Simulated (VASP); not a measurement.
# Sr (Strontium): free energy less that at the narrowest width against gaussian width σ, fitted and tested on a withheld row

System: Sr (Strontium), 1 Sr in the cell, space group Fm-3m. From the study “Sr (Strontium): accuracy against cost in the precision settings and smearing”.

Method: convergence of LDA results with the smearing; plane waves and PAW (VASP 6.6.1). The fastest converged run is PREC = Low, at 3.4 s against 4.8 s; on a shared host such times are rough. LASPH acts on gradient terms inside the spheres, which LDA lacks, so this test can't show its weight. Forces vanish by symmetry in this cell, so the series can't test them.

One cell and one 6×6×6 mesh.

The table, with one value held back:

| Gaussian width σ (eV) | free energy less that at the narrowest width (meV/atom) |
| --- | --- |
| 0.01 | 0.0 |
| 0.05 | -0.6 |
| 0.1 | -4.8 |
| 0.2 | ? |
| 0.5 | -101.0 |

What free energy less that at the narrowest width should the row at gaussian width σ = 0.2 eV hold? Fit a suitable law to the other rows.

**Law.** In a metal whose density of states N is smooth at the Fermi level, smearing lowers the free energy by N σ²/4; the slope and curvature of N add a term in σ⁴, so the fit is a parabola in s = σ². In symbols, F = c0 + c1 s + c2 s², with free energy less that at the narrowest width in meV/atom.

**Fit.** Least squares on 4 rows gives c0 = 0.31363, c1 = -506.657 and c2 = 405.607.

| Gaussian width σ (eV) | s | computed | fit | computed − fit |
| --- | --- | --- | --- | --- |
| 0.01 | 1.000e-4 | 0.0 | 0.26 | -0.26 |
| 0.05 | 0.0025 | -0.6 | -0.95 | 0.35 |
| 0.1 | 0.01 | -4.8 | -4.71 | -0.09 |
| 0.5 | 0.25 | -101.0 | -101.00 | 0.00 |

The linear term gives N = 2 states per eV and atom, an average over the width; on a finite mesh the narrowest widths see single levels, not a smooth N.

**Prediction.** At gaussian width σ = 0.2 eV, s = 0.04, so the law predicts -19.30 meV/atom. The computed value is -19.6 meV/atom, 0.30 below the prediction. The row lies between fitted rows, so this is an interpolation.

Measured cost of this study's runs, whether or not they are used above (VASP, SCF, LDA, Sr, 1 atom, k-mesh 6×6×6, cutoff 400 eV): 19 runs, 3.4 to 9 s each, on 2 MPI ranks of Intel Xeon Platinum 8375C at 2.90GHz (Ice Lake), shared host.

[Hosts, paths, dates, database ids (printed as entryN), source tags and the programs' standing remarks are cut or masked in the printed files.]

[A measured line is paired with the nearest computed mode of its activity, which favours agreement.]

[In band tables of VASP the shares of atoms and orbitals are scaled to a sum of 1 inside the atoms' spheres.]
